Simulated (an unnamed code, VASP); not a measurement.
**Cross-check of ZnSe (Stilleite) between VASP and the unnamed code**

Wanted: the spread between two codes on one cell, functional and k mesh. The structure shown is the end of the unnamed-code relaxation below.

Calculated with the unnamed code; plane waves, with VASP 6.6.1 beside it; PBE.

**1. Starting point**

Symmetry: Imm2, No. 44, orthorhombic system. The conventional cell has a = 3.932 Å, b = 4.054 Å, c = 5.829 Å, α = 90.00°, β = 90.00°, γ = 90.00°. Nearest to Zn lie 4 Se at 2.46 to 2.48 Å. Se has 4 Zn at 2.46 to 2.48 Å nearest. Farther neighbours and most contacts between anions are not listed.

**2. The unnamed code: relaxation, PBE**

The unnamed code runs on its PAW soft_1 files.

This run makes the geometry at which the two programs are then compared.

File input.yaml:

```yaml
crystal:
  lattice:
    - [-0.0430364224, 2.8233614812, 2.8987457805]
    - [2.8233614812, -0.0430364224, 2.8987457805]
    - [2.7803250589, 2.7803250589, 0.0]
  atoms:
    - { symbol: Zn, position: [0.0016555926, 0.0016555926, -0.0016555926] }
    - { symbol: Se, position: [0.7483444074, 0.7483444074, 0.7516555926] }
  conventional_axes: [[0, 0, 1], [1, -1, 0], [1, 1, -1]]
kpoints:
  mp_grid: { grid: [12, 12, 12] }
hamiltonian:
  xc: pbe
  pseudopotentials: { kind: paw, paw: { folder: soft_1 } }
scf:
  occupations: { method: gaussian, width: 0.02 }
output:
  forces: true
  stress: true
  eigenvalues: true
relax:
  adjacent_minimum: "off"
  f_tol: 0.001
  max_steps: 60
  cell: { stress_tol: 0.01, fix: [a, angles] }
```

Command:

```
$ dft run input.yaml --threads 4 --pin off --max-ram 10240MiB --backend cpu --events-out ev --progress --plain --runs-dir out
```

Numbers of over 12 decimals in the logs are rounded to 6 here.

What it wrote:

```text
Engine: dft, aarch64-unknown-linux-gnu
Pseudopotentials: kind: paw
Pseudopotential: Zn, paw, valence charge 12, recommended cutoff 420 eV (normal), soft_1/Zn.paw
Pseudopotential: Se, paw, valence charge 16, recommended cutoff 420 eV (normal), soft_1/Se.paw
Functional definition: PBE
  parameter kappa = 0.804
  parameter beta = 0.066725
  exchange = pbe_x(kappa = kappa, mu = beta*pi^2/3)
  correlation = pbe_c(beta = beta)
Crystal: 2 atoms, lattice volume = 46.203 Å³
Basis set: ecut = 420 eV, 905 PW (Γ), exchange–correlation on 60×60×54 points (8 copies of the dense FFT grid, shifted against one another)
Bands: 18, of which v1, the nominal top of the filled ones, is band 14 counted from 1 (13 counted from 0)
Symmetry: 4 space group operations
Space group: Imm2 (ITA 44), of the structure as read, at distance tolerance 3.6e-5 Å
k-points: 280 of 1728 (time reversal used)
Non-local potential: Zn, projectors of the file, l = 0: 2, l = 1: 2, l = 2: 3, l = 3: 1
Non-local potential: Se, projectors of the file, l = 0: 2, l = 1: 2, l = 2: 3, l = 3: 1
PAW form: soft (Blöchl's): semilocal exchange-correlation on the pseudo side does not see the compensation charge
PAW one-centre angular grid: Zn, 590 points (default); XC on 64 Gauss nodes
PAW one-centre angular grid: Se, 590 points (default); XC on 64 Gauss nodes
Initial density: superposition of atomic densities (chi_scale 0.1, normalization cell, long waves kept (reshape's long-wave potential 0.00 eV rms))
Initial wavefunctions: pseudopotential atomic-orbital guess
Functional: x = pbe(κ = 0.804, μ = 0.219515), c = pbe(β = 0.066725)
SCF iter   1: F=—  HF=-8789.877161 eV  |F-HF|=—  |Δ(HF+E_count)|=         —  Δρ=6.14e-2  dr2=1.07e0  ethr=3.10e-3  ⟨swp⟩=6.0  Hψ=27349  notcnv=0
preconditioner: auto → none  [insulator: Δε(μ)=0.962 eV  Ē_g=12.715 eV  σ=0.020 eV  W_gap=1.00  n_scr=14 (ndim 8)  ℏωp=23.2 eV  f_vac=0.063  D(μ)=0.00/eV (n_scr^D=0)  ε∞_Penn≈4.3]
SCF iter   2: F=—  HF=-8789.630613 eV  |F-HF|=—  |Δ(HF+E_count)|=   2.47e-1  Δρ=2.54e-2  dr2=2.01e-1  ethr=3.10e-3  ⟨swp⟩=3.0  Hψ=11690  notcnv=0
SCF iter   3: F=—  HF=-8789.542864 eV  |F-HF|=—  |Δ(HF+E_count)|=   8.77e-2  Δρ=1.22e-2  dr2=3.65e-2  ethr=7.19e-4  ⟨swp⟩=2.0  Hψ=10646  notcnv=0
SCF iter   4: F=—  HF=-8789.537303 eV  |F-HF|=—  |Δ(HF+E_count)|=   5.56e-3  Δρ=2.80e-3  dr2=2.10e-3  ethr=1.30e-4  ⟨swp⟩=2.0  Hψ=10642  notcnv=0
SCF iter   5: F=—  HF=-8789.537556 eV  |F-HF|=—  |Δ(HF+E_count)|=   2.54e-4  Δρ=1.03e-3  dr2=3.19e-4  ethr=7.50e-6  ⟨swp⟩=2.0  Hψ=8680  notcnv=0
SCF iter   6: F=—  HF=-8789.537647 eV  |F-HF|=—  |Δ(HF+E_count)|=   9.04e-5  Δρ=6.40e-5  dr2=1.64e-6  ethr=1.14e-6  ⟨swp⟩=2.9  Hψ=9238  notcnv=0
SCF iter   7: F=—  HF=-8789.537648 eV  |F-HF|=—  |Δ(HF+E_count)|=   8.02e-7  Δρ=2.84e-5  dr2=3.37e-7  ethr=5.86e-9  ⟨swp⟩=2.0  Hψ=8960  notcnv=0
SCF iter   8: F=-8789.537648 eV  HF=-8789.537648 eV  |F-HF|=1.77e-8  |Δ(HF+E_count)|=   6.41e-8  Δρ=1.03e-5  dr2=2.62e-8  ethr=3.57e-10  ⟨swp⟩=5.9  Hψ=25307  notcnv=0
SCF 1 converged in 8 iterations: F = -8789.537648 eV  dr2 = 2.62e-8
  greatest PAW one-centre occupation: 1.000 electrons in one spin orbital (limit 2), on the Se atom at site 1 (counted from 0), in its partial waves of l = 2
relax step   1: F+E_penalty+E_count = -8789.53764762 eV  Δ(F+E_penalty+E_count) = +0.000e0 eV  max|allowed force component| = 5.728e-2 eV/Å  Δτ_max = 0.0000 Å  P = +1.147 GPa  Ω = 46.203 Å³  fix = [a, alpha, beta, gamma]  reactions: a +2.839 GPa  (8 SCF iters, dr2 threshold 1.00e-7 eV, accepted)
[...]
relax step   2: F+E_penalty+E_count = -8789.53813343 eV  Δ(F+E_penalty+E_count) = -4.858e-4 eV  max|allowed force component| = 2.955e-2 eV/Å  Δτ_max = 0.0026 Å  P = +0.883 GPa  Ω = 46.393 Å³  energy of the carried Pulay correction = -7.618e-5 eV  fix = [a, alpha, beta, gamma]  reactions: a +2.544 GPa  (4 SCF iters, dr2 threshold 2.00e-7 eV, accepted)
[...]
relax step   3: F+E_penalty+E_count = -8789.53822841 eV  Δ(F+E_penalty+E_count) = -9.498e-5 eV  max|allowed force component| = 1.081e-3 eV/Å  Δτ_max = 0.0023 Å  P = +0.784 GPa  Ω = 46.460 Å³  energy of the carried Pulay correction = -1.027e-4 eV  fix = [a, alpha, beta, gamma]  reactions: a +2.358 GPa  (5 SCF iters, dr2 threshold 6.17e-8 eV, accepted)
[...]
relax step   4: F+E_penalty+E_count = -8789.53822898 eV  Δ(F+E_penalty+E_count) = -5.721e-7 eV  max|allowed force component| = 4.642e-5 eV/Å  Δτ_max = 0.0001 Å  P = +0.785 GPa  Ω = 46.459 Å³  energy of the carried Pulay correction = -1.023e-4 eV  fix = [a, alpha, beta, gamma]  reactions: a +2.355 GPa  (5 SCF iters, dr2 threshold 7.30e-11 eV, accepted)
[...]
relax step   5: F+E_penalty+E_count = -8789.53833115 eV  Δ(F+E_penalty+E_count) = -1.022e-4 eV  max|allowed force component| = 5.004e-5 eV/Å  Δτ_max = 0.0000 Å  P = +0.785 GPa  Ω = 46.459 Å³  fix = [a, alpha, beta, gamma]  reactions: a +2.354 GPa  stress off target by 7.00e-4 GPa on what of the cell is left free  SCF on the basis re-selected at this cell (its energy is not comparable with the rows above)  (8 SCF iters)
basis re-selected at this cell: Δ(F+E_penalty+E_count) = -1.022e-4 eV, ΔP = -0.000 GPa vs the last step (what re-selecting the basis moved, of the pressure what is left beyond the Pulay correction that the steps carried, after the strain that the cell walked since its last selection, with what the two solves' SCF thresholds leave and, on support functions, any second-order correction that the steps lacked; it is no m [...]
SCF converged after 8 iterations
Free energy (F): -8789.538331 eV
Harris-Foulkes:  -8789.538331 eV  (|F-HF|=0.00e0)
Internal energy: -8789.538331 eV  (E = F + TS)
E sigma→0 (E₀):  -8789.538331 eV
Fermi energy:    6.928076 eV
--- Per-component energies (eV) ---
  E_band       = -394.227300
  E_kinetic    = 257.732188
  E_local      = -4869.701776  (includes V_loc(G=0)·N_el)
  E_nonlocal   = 466.164650
  E_hartree    = 2250.731425
  E_xc         = -163.282780
  E_vxc        = -141.058508  (∫ρ·V_xc dr)
  E_paw        = -4028.238150  (= ΣΔE_a)
  E_vpaw       = -608.826110  (= ΣTr[D̂ρ^β])
  E_aug_tail   = -0.000617  (compensation charges beyond the density's cutoff)
  E_ewald      = -2702.943271
  E_smearing   = -0.000000  (= −TS)
  E_closure    = -0.000000  (closes the sum)
  Σ components = -8789.538331   (vs F -8789.538331, Δ=0.00e0)
--- Forces (eV/Å), atoms counted from 1 ---
  atom   1  Zn    -0.00000000    -0.00000000     0.00005006
  atom   2  Se     0.00000000     0.00000000    -0.00005003
  max |Σ_I F_I| component: 3.62e-8 eV/Å
--- Stress (GPa, compression-positive) ---
        1.177589       1.176889       0.000000
        1.176889       1.177589       0.000000
        0.000000       0.000000      -0.000420
  P = ⅓ Tr σ = 0.7849 GPa (7.849 kbar)
--- Band table (eV; the first three rows and the last of 280) ---
  k-point 0: bands = [... 10 lower, 0.1524, 6.1771, 6.2181, 6.4005, 7.4556, 11.9038, 12.1119, 12.2756]
  k-point 1: bands = [... 10 lower, 0.1510, 5.5682, 6.1527, 6.1906, 8.0615, 12.0329, 12.0984, 12.2999]
  k-point 2: bands = [... 10 lower, 0.1484, 4.4445, 5.9857, 5.9893, 8.6928, 12.1364, 12.3438, 12.5729]
  k-point 279: bands = [... 10 lower, 0.2969, 1.4861, 4.1159, 4.4289, 9.3063, 10.0242, 16.6334, 17.3767]
--- Relaxed structure (4 steps of the walk, 4 accepted, 1 SCFs on fresh bases) ---
  F+E_penalty+E_count = -8789.53833115 eV   max|allowed force component| = 5.004e-5 eV/Å   (the final SCF, on the basis selected at the relaxed cell)
  cell:  # Å, volume = 46.4586 Å³
    - [-0.043131, 2.823456, 2.914575]
    - [2.823456, -0.043131, 2.914575]
    - [2.7803250589, 2.7803250589, 4.795726133066285e-11]
  atoms:
    - { symbol: Zn, position: [0.00252422, 0.00252422, -0.00252422] }
    - { symbol: Se, position: [0.747476, 0.747476, 0.752524] }
```

It took 26 s on 4 threads of Arm Neoverse V2, shared host; peak memory 0.59 GiB.

The column dr2 measures how far the density is from self-consistency, as an energy; F and HF (Harris–Foulkes) agree once it is small.

**3. VASP: single point, PBE, pair 1**

The same cell, functional, mesh and smearing now go to VASP, with its own data sets.

Lines of VASP's logs that name or quote its potential files are left out.

File INCAR:

```
SYSTEM = ZnSe
PREC = Accurate
ENCUT = 500
EDIFF = 1E-06
NELM = 120
ISMEAR = 0
SIGMA = 0.02
LREAL = .FALSE.
ALGO = Normal
GGA = PE
NBANDS = 15
LORBIT = 11
LWAVE = .FALSE.
LCHARG = .FALSE.
ISIF = 2
LASPH = .TRUE.
GGA_COMPAT = .FALSE.
EFERMI = MIDGAP
KPAR = 2
```

File POSCAR:

```
ZnSe
1.0
   -0.0431307166      2.8234557755      2.9145745812
    2.8234557755     -0.0431307166      2.9145745812
    2.7803250589      2.7803250589      0.0000000000
Zn Se
1 1
Direct
    0.0025242154      0.0025242154      0.9974757846
    0.7474757846      0.7474757846      0.7525242154
```

File KPOINTS:

```
Automatic mesh
0
Gamma
12 12 12
0 0 0
```

The projector-augmented-wave data sets are Zn and Se (PBE family, release 64).

Command:

```
$ mpirun -np 2 vasp_std
```

What it wrote:

```text
[banner, memory and clock lines left out]
running    2 mpi-ranks, on    1 nodes
 distrk:  each k-point on    1 cores,    2 groups
 distr:  one band on    1 cores,    1 groups

 POSCAR found type information on POSCAR ZnSe
 POSCAR found :  2 types and       2 ions
 LDA part: xc-table for (Slater+PW92), standard interpolation
 POSCAR, INCAR and KPOINTS ok, starting setup
 FFT: planning ... GRIDC
 FFT: planning ... GRID_SOFT
 FFT: planning ... GRID
 WAVECAR not read
 entering main loop
       N       E                     dE             d eps       ncg     rms          rms(c)
DAV:   1     0.858968568424E+02    0.85897E+02   -0.86620E+03  8408   0.132E+03
DAV:   2    -0.802188599299E+00   -0.86699E+02   -0.81985E+02  9332   0.254E+02
DAV:   3    -0.626641435964E+01   -0.54642E+01   -0.54413E+01 10262   0.632E+01
DAV:   4    -0.631218941281E+01   -0.45775E-01   -0.45769E-01 10136   0.624E+00
DAV:   5    -0.631241457332E+01   -0.22516E-03   -0.22516E-03 10801   0.398E-01    0.457E+00
DAV:   6    -0.604005755535E+01    0.27236E+00   -0.57163E-01 12514   0.250E+01    0.351E+00
DAV:   7    -0.602171947486E+01    0.18338E-01   -0.16092E-01  9660   0.371E+00    0.149E+00
DAV:   8    -0.602159495453E+01    0.12452E-03   -0.44968E-03 10866   0.651E-01    0.444E-01
DAV:   9    -0.602185093846E+01   -0.25598E-03   -0.10940E-03  9961   0.259E-01    0.681E-02
DAV:  10    -0.602194963246E+01   -0.98694E-04   -0.15482E-04 10578   0.981E-02    0.185E-02
DAV:  11    -0.602195359544E+01   -0.39630E-05   -0.29439E-05  9548   0.408E-02    0.519E-03
DAV:  12    -0.602195477361E+01   -0.11782E-05   -0.33038E-06 10829   0.112E-02    0.339E-03
DAV:  13    -0.602195483287E+01   -0.59252E-07   -0.54971E-07  7504   0.615E-03
   1 F= -.60219548E+01 E0= -.60219548E+01  d E =0.000000E+00
```

Hardware: 2 MPI ranks of Intel Xeon Platinum 8559C (Emerald Rapids), shared host.

Parts of OUTCAR (step 3):

```text
ion  position               nearest neighbor table
   1  0.003  0.003  0.997-   2 2.46   2 2.46   2 2.48   2 2.48
   2  0.747  0.747  0.753-   1 2.46   1 2.46   1 2.48   1 2.48

  LATTYP: Found a body centered orthorhombic cell.
 ALAT       =     3.9319734061
 B/A-ratio  =     1.0310256648
 C/A-ratio  =     1.4824996409

 Subroutine GETGRP returns: Found  4 space group operations
 (whereof  4 operations were pure point group operations)

The static configuration has the point symmetry C_2v.

 Found    280 irreducible k-points:

   k-points           NKPTS =    280   k-points in BZ     NKDIM =    280   number of bands    NBANDS=     15

   dimension x,y,z NGX =    30 NGY =   30 NGZ =   30
   dimension x,y,z NGXF=    60 NGYF=   60 NGZF=   60

   ENCUT  =  500.0 eV  36.75 Ry    6.06 a.u.   7.40  7.40  7.17*2*pi/ulx,y,z

   NELECT =      18.0000    total number of electrons

 k-points in reciprocal lattice and weights: Automatic mesh
   0.00000000  0.00000000  0.00000000       0.001
   0.08333333 -0.00000000  0.00000000       0.002
   0.16666667  0.00000000  0.00000000       0.002
   0.25000000  0.00000000  0.00000000       0.002
   0.33333333  0.00000000  0.00000000       0.002
   0.41666667  0.00000000  0.00000000       0.002
   0.50000000  0.00000000  0.00000000       0.001
   0.08333333  0.08333333  0.00000000       0.001
   0.16666667  0.08333333  0.00000000       0.002
[...]
0.25000000  0.25000000  0.50000000       0.001
  -0.25000000  0.25000000  0.50000000       0.001

 average (electrostatic) potential at core
       1 -37.2217       2 -56.1013

 E-fermi :   2.1019

 k-point     1 :       0.0000    0.0000    0.0000
  band No.  band energies     occupation
    ...
      5      -4.6863      2.00000
      6      -4.6811      2.00000
      7       1.3487      2.00000
      8       1.3888      2.00000
      9       1.5722      2.00000
     10       2.6316      0.00000
     11       7.0676      0.00000
     12       7.2756      0.00000
     13       7.4385      0.00000
     14      11.2895      0.00000
    ...

 k-point     2 :       0.0833   -0.0000    0.0000
  band No.  band energies     occupation
    ...
      5      -4.6868      2.00000
      6      -4.6819      2.00000
      7       0.6328      2.00000
      8       1.2935      2.00000
      9       1.5101      2.00000
     10       3.2553      0.00000
     11       7.0553      0.00000
     12       7.3522      0.00000
     13       7.5518      0.00000
     14      11.7075      0.00000
    ...

 k-point     3 :       0.1667    0.0000    0.0000
  band No.  band energies     occupation
    ...
      5      -4.6871      2.00000
      6      -4.6830      2.00000
      7      -0.5061      2.00000
      8       1.1152      2.00000
      9       1.3506      2.00000
     10       3.9447      0.00000
     11       7.2065      0.00000
     12       7.6056      0.00000
     13       7.8190      0.00000
     14      11.6503      0.00000
    ...

  Total        0.4035111      0.4035111      0.0640834      0.3422793      0.0000000      0.0000000
  in kB       13.9155451     13.9155451      2.2099902     11.8038980      0.0000000      0.0000000
  external PRESSURE =      10.0136935 kB  Pullay stress =       0.0000000 kB

  energy-cutoff  :      500.00
  volume of cell :       46.46
      direct lattice vectors                 reciprocal lattice vectors
    -0.043130717  2.823455775  2.914574581    -0.174423483  0.174423483  0.171551623
     2.823455775 -0.043130717  2.914574581     0.174423483 -0.174423483  0.171551623
     2.780325059  2.780325059  0.000000000     0.179835087  0.179835087 -0.171551623

 POSITION                                       TOTAL-FORCE (eV/Angst)
 -----------------------------------------------------------------------------------
      2.78033      2.78033      0.01471         0.000000      0.000000      0.001413
      4.17049      4.17049      4.35715        -0.000000     -0.000000     -0.001413
 -----------------------------------------------------------------------------------
    total drift:                                0.000002      0.000002     -0.000350

  FREE ENERGIE OF THE ION-ELECTRON SYSTEM (eV)
  ---------------------------------------------------
  free  energy   TOTEN  =        -6.0219548329 eV

  energy  without entropy=       -6.0219548329  energy(sigma->0) =       -6.02195483

 total charge
# of ion       s       p       d       tot
------------------------------------------
    1        0.529   0.430   9.784  10.743
    2        1.438   2.416   0.028   3.882
--------------------------------------------------
tot          1.967   2.846   9.812  14.625

[... 3 further parts left out ...]
```

The run ends at a pressure of 1.00 GPa, with forces up to 0.0014 eV/Å.

**4. Side by side**

Known differences besides the potentials themselves: the data sets hold 28 valence electrons in the unnamed code (on its PAW soft_1 files) and 18 in VASP; the cutoff is 420 eV in the unnamed code and 500 eV in VASP; the unnamed code's pressure holds a Pulay correction, VASP's none. Total energies have different zeros and are not compared.

Compared:

```csv
quantity,unnamed code,VASP,difference
pressure (GPa),0.78,1.00,-0.22
gap on the k mesh (eV),1.055,1.059,-0.004
```

A gap on the mesh is an upper bound, since the band edges may lie between its points.

**5. The unnamed code: relaxation, PBE**

This run makes the geometry at which the two programs are then compared. The cell compared in this pair holds 46.23 Å³, against 46.46 Å³ for the pair before.

The structure compared here is the end of the unnamed-code relaxation.

input.yaml, the sections that differ from step 2:

```yaml
crystal:
  lattice:
    - [-0.0574622891, 2.809124203, 2.9145745812]
    - [2.809124203, -0.0574622891, 2.9145745812]
    - [2.751661914, 2.751661914, 0.0]
  atoms:
    - { symbol: Zn, position: [0.0025242154, 0.0025242154, -0.0025242154] }
    - { symbol: Se, position: [0.7474757846, 0.7474757846, 0.7525242154] }
  conventional_axes: [[0, 0, 1], [1, -1, 0], [1, 1, -1]]
# kpoints, hamiltonian, scf, output, relax: as in step 2
```

Command:

```
$ dft run input.yaml --threads 4 --pin off --max-ram 10240MiB --backend cpu --events-out ev --progress --plain --runs-dir out
```

What it wrote:

```text
[...]
Crystal: 2 atoms, lattice volume = 45.980 Å³
Basis set: ecut = 420 eV, 905 PW (Γ), exchange–correlation on 60×60×54 points (8 copies of the dense FFT grid, shifted against one another)
Bands: 18, of which v1, the nominal top of the filled ones, is band 14 counted from 1 (13 counted from 0)
Symmetry: 4 space group operations
[...]
k-points: 280 of 1728 (time reversal used)
[...]
--- Relaxed structure (4 steps of the walk, 4 accepted, 1 SCFs on fresh bases) ---
[...]
cell:  # Å, volume = 46.2308 Å³
    - [-0.057616, 2.809278, 2.930183]
    - [2.809278, -0.057616, 2.930183]
    - [2.751661914, 2.751661914, 4.720526949251942e-11]
  atoms:
    - { symbol: Zn, position: [0.00341745, 0.00341745, -0.00341745] }
    - { symbol: Se, position: [0.746583, 0.746583, 0.753417] }
[key lines of the parts left out:]
SCF converged after 8 iterations
Free energy (F): -8789.530016 eV
Fermi energy:    7.021929 eV
P = ⅓ Tr σ = 1.0657 GPa (10.657 kbar)
```

Elapsed: 26 s, on 4 threads of Arm Neoverse V2, shared host; peak memory 0.58 GiB.

**6. VASP: single point, PBE, pair 2**

The same cell, functional, mesh and smearing now go to VASP, with its own data sets.

INCAR is that of step 3.

File POSCAR:

```
ZnSe
1.0
   -0.0576158208      2.8092777347      2.9301834611
    2.8092777347     -0.0576158208      2.9301834611
    2.7516619140      2.7516619140      0.0000000000
Zn Se
1 1
Direct
    0.0034174458      0.0034174458      0.9965825542
    0.7465825542      0.7465825542      0.7534174458
```

KPOINTS is that of step 3.

Command:

```
$ mpirun -np 2 vasp_std
```

What it wrote:

```text
[... set-up lines as in an earlier step ...]
 entering main loop
       N       E                     dE             d eps       ncg     rms          rms(c)
DAV:   1     0.855280867151E+02    0.85528E+02   -0.86246E+03  8408   0.133E+03
DAV:   2    -0.827775360403E+00   -0.86356E+02   -0.81483E+02  9331   0.255E+02
DAV:   3    -0.625933275168E+01   -0.54316E+01   -0.54086E+01 10213   0.630E+01
DAV:   4    -0.630485239747E+01   -0.45520E-01   -0.45514E-01 10052   0.623E+00
[...]
DAV:  11    -0.601337138615E+01   -0.36284E-05   -0.29659E-05  9709   0.413E-02    0.512E-03
DAV:  12    -0.601337254546E+01   -0.11593E-05   -0.33825E-06 10717   0.114E-02    0.337E-03
DAV:  13    -0.601337259758E+01   -0.52118E-07   -0.54066E-07  7658   0.615E-03
   1 F= -.60133726E+01 E0= -.60133726E+01  d E =0.000000E+00
```

Hardware: 2 MPI ranks of Intel Xeon Platinum 8559C (Emerald Rapids), shared host.

[end of part 1 of 2]

[Lines on the potential files, build, host, timing and source positions are cut from VASP's logs without a mark.]

[Logs are printed without paths, hosts, clocks, repeated set-up lines and the standing remarks that a program may print on its own settings, such as how far it seeks lower states.]

[Hosts, paths, dates, database ids (printed as entryN), source tags and the programs' standing remarks are cut or masked in the printed files.]

[VASP runs that did not converge can be left out without a line of their own.]
